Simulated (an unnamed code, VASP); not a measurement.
# HgF2 in two plane-wave programs

Wanted: the spread between two codes on one cell, functional and k mesh. The cell comes out of the VASP series on this material, whose earlier steps may have relaxed, scaled or displaced it; both programs get it as it stands.

Calculated with the unnamed code; plane waves, with VASP 6.6.1 beside it; relaxation of cell and atoms at PBEsol and relaxation of cell and atoms at PBE.

### 1. Set-up

It takes space group Fm-3m (No. 225, cubic). Conventional cell: a = 5.549 Å, b = 5.549 Å, c = 5.549 Å, α = 90.00°, β = 90.00°, γ = 90.00°. Hg has 8 F at 2.40 Å nearest. Nearest to F lie 4 Hg at 2.40 Å. Farther neighbours and most contacts between anions are not listed.

### 2. The unnamed code: relaxation of cell and atoms, PBEsol

The unnamed code runs on its default PAW (the set named soft_2) files.

The relaxed volume is the usual yardstick between codes: its relative difference is about their pressure difference at one cell divided by the bulk modulus.

input.yaml reads:

```yaml
crystal:
  lattice:
    - [0.0, 2.7745297689, 2.7745297689]
    - [2.7745297689, 0.0, 2.7745297689]
    - [2.7745297689, 2.7745297689, 0.0]
  atoms:
    - { symbol: Hg, position: [0.0, 0.0, 0.0] }
    - { symbol: F, position: [0.75, 0.75, 0.75] }
    - { symbol: F, position: [0.25, 0.25, 0.25] }
hamiltonian:
  xc: pbesol
  pseudopotentials: { kind: paw }
kpoints:
  mp_grid: { grid: [6, 6, 6] }
scf:
  occupations: { method: gaussian, width: 0.03 }
relax:
  f_tol: 0.01
  max_steps: 60
  cell: { stress_tol: 0.05 }
output:
  forces: true
  stress: true
```

Command:

```sh
$ dft run input.yaml --threads 4 --pin off --max-ram 9216MiB --backend cpu --events-out ev --progress --plain --runs-dir out
```

Numbers of over 12 decimals in the logs are rounded to 6 here.

What it wrote:

```text
Engine: dft, aarch64-unknown-linux-gnu
Pseudopotentials: kind: paw
Pseudopotential: Hg, paw, valence charge 20, recommended cutoff 420 eV (normal), Hg.paw
Pseudopotential: F, paw, valence charge 7, recommended cutoff 420 eV (normal), F.paw
Functional definition: PBEsol
  exchange = pbesol_x
  correlation = pbesol_c
Crystal: 3 atoms, lattice volume = 42.717 Å³
Basis set: ecut = 420 eV, 869 PW (Γ), exchange–correlation on 54×54×54 points (8 copies of the dense FFT grid, shifted against one another)
Bands: 21, of which v1, the nominal top of the filled ones, is band 17 counted from 1 (16 counted from 0)
Symmetry: 48 space group operations
Space group: Fm-3m (ITA 225), of the structure as read, at distance tolerance 3.5e-5 Å
k-points: 16 of 216
Non-local potential: Hg, projectors of the file, l = 0: 3, l = 1: 2, l = 2: 2, l = 3: 1
Non-local potential: F, projectors of the file, l = 0: 2, l = 1: 2, l = 2: 1
PAW form: soft (Blöchl's): semilocal exchange-correlation on the pseudo side does not see the compensation charge
PAW frozen core: Hg, regenerated for the run's functional, and the local potential with it (the file was generated under x = pbe(κ = 0.804, μ = 0.219515), c = pbe(β = 0.066725))
PAW frozen core: F, regenerated for the run's functional, and the local potential with it (the file was generated under x = pbe(κ = 0.804, μ = 0.219515), c = pbe(β = 0.066725))
PAW one-centre angular grid: Hg, 590 points (default); XC on 64 Gauss nodes
PAW one-centre angular grid: F, 110 points (default); XC on 64 Gauss nodes
Initial density: superposition of atomic densities (neutral atoms: chi_scale 0, normalization atom), corrected by the library's trained network
Initial wavefunctions: pseudopotential atomic-orbital guess
Functional: x = pbesol(κ = 0.804, μ = 0.123457), c = pbesol(β = 0.046)
SCF iter   1: F=—  HF=-15267.542753 eV  |F-HF|=—  |Δ(HF+E_count)|=         —  Δρ=1.65e-2  dr2=7.62e-2  ethr=1.77e-3  ⟨swp⟩=5.4  Hψ=1414  notcnv=0
preconditioner: auto → none  [insulator: Δε(μ)=0.671 eV  Ē_g=14.749 eV  σ=0.030 eV  W_gap=1.00  n_scr=14 (ndim 8)  ℏωp=29.0 eV  f_vac=0.144  D(μ)=0.00/eV (n_scr^D=0)  ε∞_Penn≈4.9]
SCF iter   2: F=—  HF=-15267.530668 eV  |F-HF|=—  |Δ(HF+E_count)|=   1.21e-2  Δρ=9.87e-3  dr2=2.74e-2  ethr=2.24e-4  ⟨swp⟩=2.0  Hψ=736  notcnv=0
SCF iter   3: F=—  HF=-15267.523009 eV  |F-HF|=—  |Δ(HF+E_count)|=   7.66e-3  Δρ=8.93e-4  dr2=1.91e-4  ethr=8.06e-5  ⟨swp⟩=2.1  Hψ=593  notcnv=0
SCF iter   4: F=—  HF=-15267.523015 eV  |F-HF|=—  |Δ(HF+E_count)|=   5.82e-6  Δρ=3.48e-4  dr2=1.70e-5  ethr=5.62e-7  ⟨swp⟩=2.6  Hψ=550  notcnv=0
SCF iter   5: F=—  HF=-15267.522967 eV  |F-HF|=—  |Δ(HF+E_count)|=   4.85e-5  Δρ=2.11e-5  dr2=1.01e-7  ethr=5.01e-8  ⟨swp⟩=2.5  Hψ=617  notcnv=0
SCF iter   6: F=-15267.522967 eV  HF=-15267.522967 eV  |F-HF|=3.27e-9  |Δ(HF+E_count)|=   6.93e-8  Δρ=4.23e-6  dr2=3.03e-9  ethr=2.94e-10  ⟨swp⟩=4.0  Hψ=1102  notcnv=0
SCF 1 converged in 6 iterations: F = -15267.522967 eV  dr2 = 3.03e-9
  greatest PAW one-centre occupation: 1.000 electrons in one spin orbital (limit 2), on the Hg atom at site 0 (counted from 0), in its partial waves of l = 0
relax step   1: F+E_penalty+E_count = -15267.52296679 eV  Δ(F+E_penalty+E_count) = +0.000e0 eV  max|allowed force component| = 4.626e-18 eV/Å  Δτ_max = 0.0000 Å  P = -0.551 GPa  Ω = 42.717 Å³  (6 SCF iters, dr2 threshold 1.00e-7 eV, accepted)
[...]
relax step   2: F+E_penalty+E_count = -15267.52441848 eV  Δ(F+E_penalty+E_count) = -1.452e-3 eV  max|allowed force component| = 5.243e-17 eV/Å  Δτ_max = 0.0000 Å  P = +0.145 GPa  Ω = 42.442 Å³  energy of the carried Pulay correction = +1.101e-3 eV  (5 SCF iters, dr2 threshold 3.00e-7 eV, accepted)
[...]
relax step   3: F+E_penalty+E_count = -15267.52421543 eV  Δ(F+E_penalty+E_count) = +2.030e-4 eV  max|allowed force component| = 3.971e-17 eV/Å  Δτ_max = 0.0000 Å  P = -0.001 GPa  Ω = 42.499 Å³  energy of the carried Pulay correction = +8.720e-4 eV  (4 SCF iters, dr2 threshold 5.24e-8 eV, accepted)
[...]
relax step   4: F+E_penalty+E_count = -15267.52367909 eV  Δ(F+E_penalty+E_count) = +5.363e-4 eV  max|allowed force component| = 2.814e-17 eV/Å  Δτ_max = 0.0000 Å  P = -0.039 GPa  Ω = 42.499 Å³  stress off target by 3.87e-2 GPa  SCF on the basis re-selected at this cell (its energy is not comparable with the rows above)  (5 SCF iters)
basis re-selected at this cell: Δ(F+E_penalty+E_count) = +5.363e-4 eV, ΔP = -0.038 GPa vs the last step (what re-selecting the basis moved, of the pressure what is left beyond the Pulay correction that the steps carried, after the strain that the cell walked since its last selection, with what the two solves' SCF thresholds leave and, on support functions, any second-order correction that the steps lacked; it is no m [...]
SCF converged after 5 iterations
Free energy (F): -15267.523679 eV
Harris-Foulkes:  -15267.523679 eV  (|F-HF|=9.09e-12)
Internal energy: -15267.523679 eV  (E = F + TS)
E sigma→0 (E₀):  -15267.523679 eV
Fermi energy:    7.247579 eV
--- Per-component energies (eV) ---
  E_band       = -489.374617
  E_kinetic    = 1011.164349
  E_local      = -3818.805989  (includes V_loc(G=0)·N_el)
  E_nonlocal   = 229.014268
  E_hartree    = 1561.170167
  E_xc         = -372.556470
  E_vxc        = -459.756218  (∫ρ·V_xc dr)
  E_paw        = -10187.903667  (= ΣΔE_a)
  E_vpaw       = -573.336262  (= ΣTr[D̂ρ^β])
  E_aug_tail   = 0.004989  (compensation charges beyond the density's cutoff)
  E_ewald      = -3690.024863
  E_core_change = 0.413537  (= ΣΔE_core)
  E_smearing   = -0.000000  (= −TS)
  E_closure    = -0.000000  (closes the sum)
  Σ components = -15267.523679   (vs F -15267.523679, Δ=0.00e0)
--- Forces (eV/Å), atoms counted from 1 ---
  atom   1  Hg    -0.00000000     0.00000000     0.00000000
  atom   2  F      0.00000000    -0.00000000     0.00000000
  atom   3  F      0.00000000     0.00000000    -0.00000000
  max |Σ_I F_I| component: 1.62e-17 eV/Å
--- Stress (GPa, compression-positive) ---
       -0.038711      -0.000000      -0.000000
       -0.000000      -0.038711      -0.000000
       -0.000000      -0.000000      -0.038711
  P = ⅓ Tr σ = -0.0387 GPa (-0.387 kbar)
--- Relaxed structure (3 steps of the walk, 3 accepted, 1 SCFs on fresh bases) ---
  F+E_penalty+E_count = -15267.52367909 eV   max|allowed force component| = 2.814e-17 eV/Å   (the final SCF, on the basis selected at the relaxed cell)
  cell:  # Å, volume = 42.4989 Å³
    - [0, 2.769805, 2.769805]
    - [2.769805, 0, 2.769805]
    - [2.769805, 2.769805, 0]
  atoms:
    - { symbol: Hg, position: [0, 0, 0] }
    - { symbol: F, position: [0.75, 0.75, 0.75] }
    - { symbol: F, position: [0.250000, 0.250000, 0.250000] }
```

Elapsed: 1.3 s, on 4 threads of Arm Neoverse V2, shared host; peak memory 0.29 GiB.

### 3. VASP: relaxation of cell and atoms, PBEsol

The same cell, functional, mesh and smearing now go to VASP, with its own data sets and cutoff.

Lines of VASP's logs that name or quote its potential files are left out.

INCAR reads:

```
SYSTEM = HgF2
PREC = Accurate
ENCUT = 520
EDIFF = 1E-06
NELM = 100
ISMEAR = 0
SIGMA = 0.03
LREAL = .FALSE.
ALGO = Normal
GGA = PS
NBANDS = 19
LORBIT = 11
LWAVE = .FALSE.
LCHARG = .FALSE.
KPAR = 4
IBRION = 2
NSW = 50
ISIF = 3
EDIFFG = -0.006
```

POSCAR reads:

```
HgF2
1.0
    0.0000000000      2.7745297689      2.7745297689
    2.7745297689      0.0000000000      2.7745297689
    2.7745297689      2.7745297689      0.0000000000
Hg F
1 2
Direct
    0.0000000000      0.0000000000      0.0000000000
    0.7500000000      0.7500000000      0.7500000000
    0.2500000000      0.2500000000      0.2500000000
```

KPOINTS reads:

```
Automatic mesh
0
Gamma
6 6 6
0 0 0
```

Potentials, in the order of the species: Hg and F (PBE family, release 64).

Command:

```sh
$ mpirun -np 4 vasp_std
```

What it wrote:

```text
[banner, memory and clock lines left out]
running    4 mpi-ranks, on    1 nodes
 distrk:  each k-point on    1 cores,    4 groups
 distr:  one band on    1 cores,    1 groups

 POSCAR found type information on POSCAR HgF
 POSCAR found :  2 types and       3 ions
|                                                                             |
|               ----> ADVICE to this user running VASP <----                  |
|                                                                             |
|     You enforced a specific xc type in the INCAR file but a different       |
|     [... a line on the potential file left out ...]
|     I HOPE YOU KNOW WHAT YOU ARE DOING!                                     |
|                                                                             |

 LDA part: xc-table for (Slater+PW92), standard interpolation
 POSCAR, INCAR and KPOINTS ok, starting setup
 FFT: planning ... GRIDC
 FFT: planning ... GRID_SOFT
 FFT: planning ... GRID
 WAVECAR not read
 entering main loop
       N       E                     dE             d eps       ncg     rms          rms(c)
DAV:   1     0.203439876330E+03    0.20344E+03   -0.15101E+04   624   0.135E+03
DAV:   2    -0.113039610070E+01   -0.20457E+03   -0.19669E+03   671   0.349E+02
DAV:   3    -0.100991267706E+02   -0.89687E+01   -0.89364E+01   671   0.782E+01
DAV:   4    -0.101442615123E+02   -0.45135E-01   -0.45132E-01   677   0.571E+00
DAV:   5    -0.101444345827E+02   -0.17307E-03   -0.17307E-03   662   0.325E-01    0.104E+01
DAV:   6    -0.870924051635E+01    0.14352E+01   -0.38586E+00   761   0.297E+01    0.849E+00
DAV:   7    -0.869364543513E+01    0.15595E-01   -0.48781E-01   620   0.709E+00    0.504E+00
DAV:   8    -0.867137789574E+01    0.22268E-01   -0.11757E-01   626   0.336E+00    0.586E-01
DAV:   9    -0.866623775856E+01    0.51401E-02   -0.16531E-02   672   0.154E+00    0.128E-01
DAV:  10    -0.866645277724E+01   -0.21502E-03   -0.30624E-03   647   0.668E-01    0.914E-02
DAV:  11    -0.866650096022E+01   -0.48183E-04   -0.11003E-04   650   0.174E-01    0.486E-02
DAV:  12    -0.866652975582E+01   -0.28796E-04   -0.46250E-05   620   0.829E-02    0.727E-03
DAV:  13    -0.866653111711E+01   -0.13613E-05   -0.68274E-06   665   0.324E-02    0.119E-02
DAV:  14    -0.866653135488E+01   -0.23778E-06   -0.27532E-06   574   0.244E-02
   1 F= -.86665314E+01 E0= -.86665314E+01  d E =-.866653E+01
 curvature:   0.00 expect dE= 0.000E+00 dE for cont linesearch  0.000E+00
 trial: gam= 0.00000 g(F)=  0.645E-47 g(S)=  0.650E-05 ort = 0.000E+00 (trialstep = 0.100E+01)
 search vector abs. value=  0.650E-05
 reached required accuracy - stopping structural energy minimisation
```

From OUTCAR (step 3):

```text
ion  position               nearest neighbor table
   1  0.000  0.000  0.000-   2 2.40   3 2.40   2 2.40   2 2.40   2 2.40   3 2.40   3 2.40   3 2.40

  LATTYP: Found a face centered cubic cell.
 ALAT       =     5.5490595378

 Subroutine GETGRP returns: Found 48 space group operations
 (whereof 48 operations were pure point group operations)

The static configuration has the point symmetry O_h .

 Found     16 irreducible k-points:

   k-points           NKPTS =     16   k-points in BZ     NKDIM =     16   number of bands    NBANDS=     19

   dimension x,y,z NGX =    30 NGY =   30 NGZ =   30
   dimension x,y,z NGXF=    60 NGYF=   60 NGZF=   60

   ENCUT  =  520.0 eV  38.22 Ry    6.18 a.u.   7.30  7.30  7.30*2*pi/ulx,y,z

   NELECT =      26.0000    total number of electrons

 k-points in reciprocal lattice and weights: Automatic mesh
   0.00000000  0.00000000  0.00000000       0.005
   0.16666667  0.00000000  0.00000000       0.037
   0.33333333  0.00000000  0.00000000       0.037
   0.50000000  0.00000000  0.00000000       0.019
   0.16666667  0.16666667  0.00000000       0.028
   0.33333333  0.16666667  0.00000000       0.111
   0.50000000  0.16666667  0.00000000       0.111
  -0.33333333  0.16666667  0.00000000       0.111
  -0.16666667  0.16666667  0.00000000       0.056
[...]
-0.33333333  0.33333333  0.16666667       0.111
  -0.33333333  0.50000000  0.16666667       0.056

 average (electrostatic) potential at core
       1 -40.7667       2 -78.0732       3 -78.0732

 E-fermi :  -0.9015

 k-point     1 :       0.0000    0.0000    0.0000
  band No.  band energies     occupation
    ...
      9      -2.6026      2.00000
     10      -2.6026      2.00000
     11      -1.1251      2.00000
     12      -1.1251      2.00000
     13      -1.1251      2.00000
     14      -0.3604      0.00000
     15      10.5283      0.00000
     16      10.5283      0.00000
     17      10.5283      0.00000
     18      14.1990      0.00000
    ...

 k-point     2 :       0.1667    0.0000    0.0000
  band No.  band energies     occupation
    ...
      9      -2.6661      2.00000
     10      -2.6661      2.00000
     11      -1.5266      2.00000
     12      -1.1922      2.00000
     13      -1.1922      2.00000
     14       0.7643      0.00000
     15       9.1490      0.00000
     16      10.8823      0.00000
     17      10.8823      0.00000
     18      16.0710      0.00000
    ...

 k-point     3 :       0.3333    0.0000    0.0000
  band No.  band energies     occupation
    ...
      9      -3.0171      2.00000
     10      -3.0171      2.00000
     11      -2.5933      2.00000
     12      -1.2370      2.00000
     13      -1.2370      2.00000
     14       2.4914      0.00000
     15       7.6430      0.00000
     16      11.6466      0.00000
     17      11.6466      0.00000
     18      16.7319      0.00000
    ...

  Total       -0.0116075     -0.0116075     -0.0116075     -0.0000000      0.0000000      0.0000000
  in kB       -0.4353631     -0.4353631     -0.4353631     -0.0000000      0.0000000      0.0000000
  external PRESSURE =      -0.4353631 kB  Pullay stress =       0.0000000 kB

  energy-cutoff  :      520.00
  volume of cell :       42.72
      direct lattice vectors                 reciprocal lattice vectors
     0.000000000  2.774529769  2.774529769    -0.180210717  0.180210717  0.180210717
     2.774529769  0.000000000  2.774529769     0.180210717 -0.180210717  0.180210717
     2.774529769  2.774529769  0.000000000     0.180210717  0.180210717 -0.180210717

 POSITION                                       TOTAL-FORCE (eV/Angst)
 -----------------------------------------------------------------------------------
      0.00000      0.00000      0.00000        -0.000000      0.000000     -0.000000
      4.16179      4.16179      4.16179        -0.000000     -0.000000     -0.000000
      1.38726      1.38726      1.38726         0.000000      0.000000      0.000000
 -----------------------------------------------------------------------------------
    total drift:                                0.000000     -0.000000      0.000000

  FREE ENERGIE OF THE ION-ELECTRON SYSTEM (eV)
  ---------------------------------------------------
  free  energy   TOTEN  =        -8.6665313549 eV

  energy  without entropy=       -8.6665313549  energy(sigma->0) =       -8.66653135

 reached required accuracy - stopping structural energy minimisation

 total charge
# of ion       s       p       d       tot
------------------------------------------
    1        0.379   0.226   9.577  10.181
    2        1.742   4.275   0.000   6.017
    3        1.742   4.275   0.000   6.017
--------------------------------------------------
tot          3.864   8.775   9.577  22.216

[... 3 further parts left out ...]
```

CONTCAR:

```
HgF2
   1.00000000000000
     0.0000000000000000    2.7745297688999999    2.7745297688999999
     2.7745297688999999    0.0000000000000000    2.7745297688999999
     2.7745297688999999    2.7745297688999999    0.0000000000000000
  Hg              F
     1     2
Direct
     0.0000000000000000    0.0000000000000000    0.0000000000000000
     0.7500000000000000    0.7500000000000000    0.7500000000000000
     0.2500000000000000    0.2500000000000000    0.2500000000000000
```

The gap is read on the k-mesh alone, so it is an upper bound where the band edges lie off the mesh. The run keeps the 48 symmetry operations of its start, so it cannot find a distortion of lower symmetry.

### 4. Side by side

Known differences besides the PAW data sets themselves: both relaxations stop at a tolerance, which leaves soft axes loose, and VASP keeps its plane-wave basis; the data sets hold 34 valence electrons in the unnamed code (default PAW (the set named soft_2) files) and 26 in VASP; the cutoff is 420 eV in the unnamed code and 520 eV in VASP; the unnamed code makes its cores anew for this functional, VASP keeps those of its PBE data sets; VASP leaves aspherical gradient terms in its spheres out (LASPH is not set), the unnamed code keeps them; the unnamed code adds a Pulay correction to the stress that steers its cell, VASP none. Total energies have different zeros and are not compared.

Both answers:

```tsv
quantity	unnamed code	VASP	difference
volume (Å³)	42.50	42.72	-0.51 %
edge a after relaxation, in the typed setting (Å)	3.917	3.924	-0.17 %
```

The walks stopped with -0.04 GPa left in the unnamed code and -0.04 GPa in VASP; each walk ends within a tolerance, so the volume difference is uncertain by about these residues over the bulk modulus, most in soft cells.

(Continued in part 2 of 2.)

[Lines on the potential files, build, host, timing and source positions are cut from VASP's logs without a mark.]

[Logs are printed without paths, hosts, clocks, repeated set-up lines and the standing remarks that a program may print on its own settings, such as how far it seeks lower states.]

[Hosts, paths, dates, database ids (printed as entryN), source tags and the programs' standing remarks are cut or masked in the printed files.]
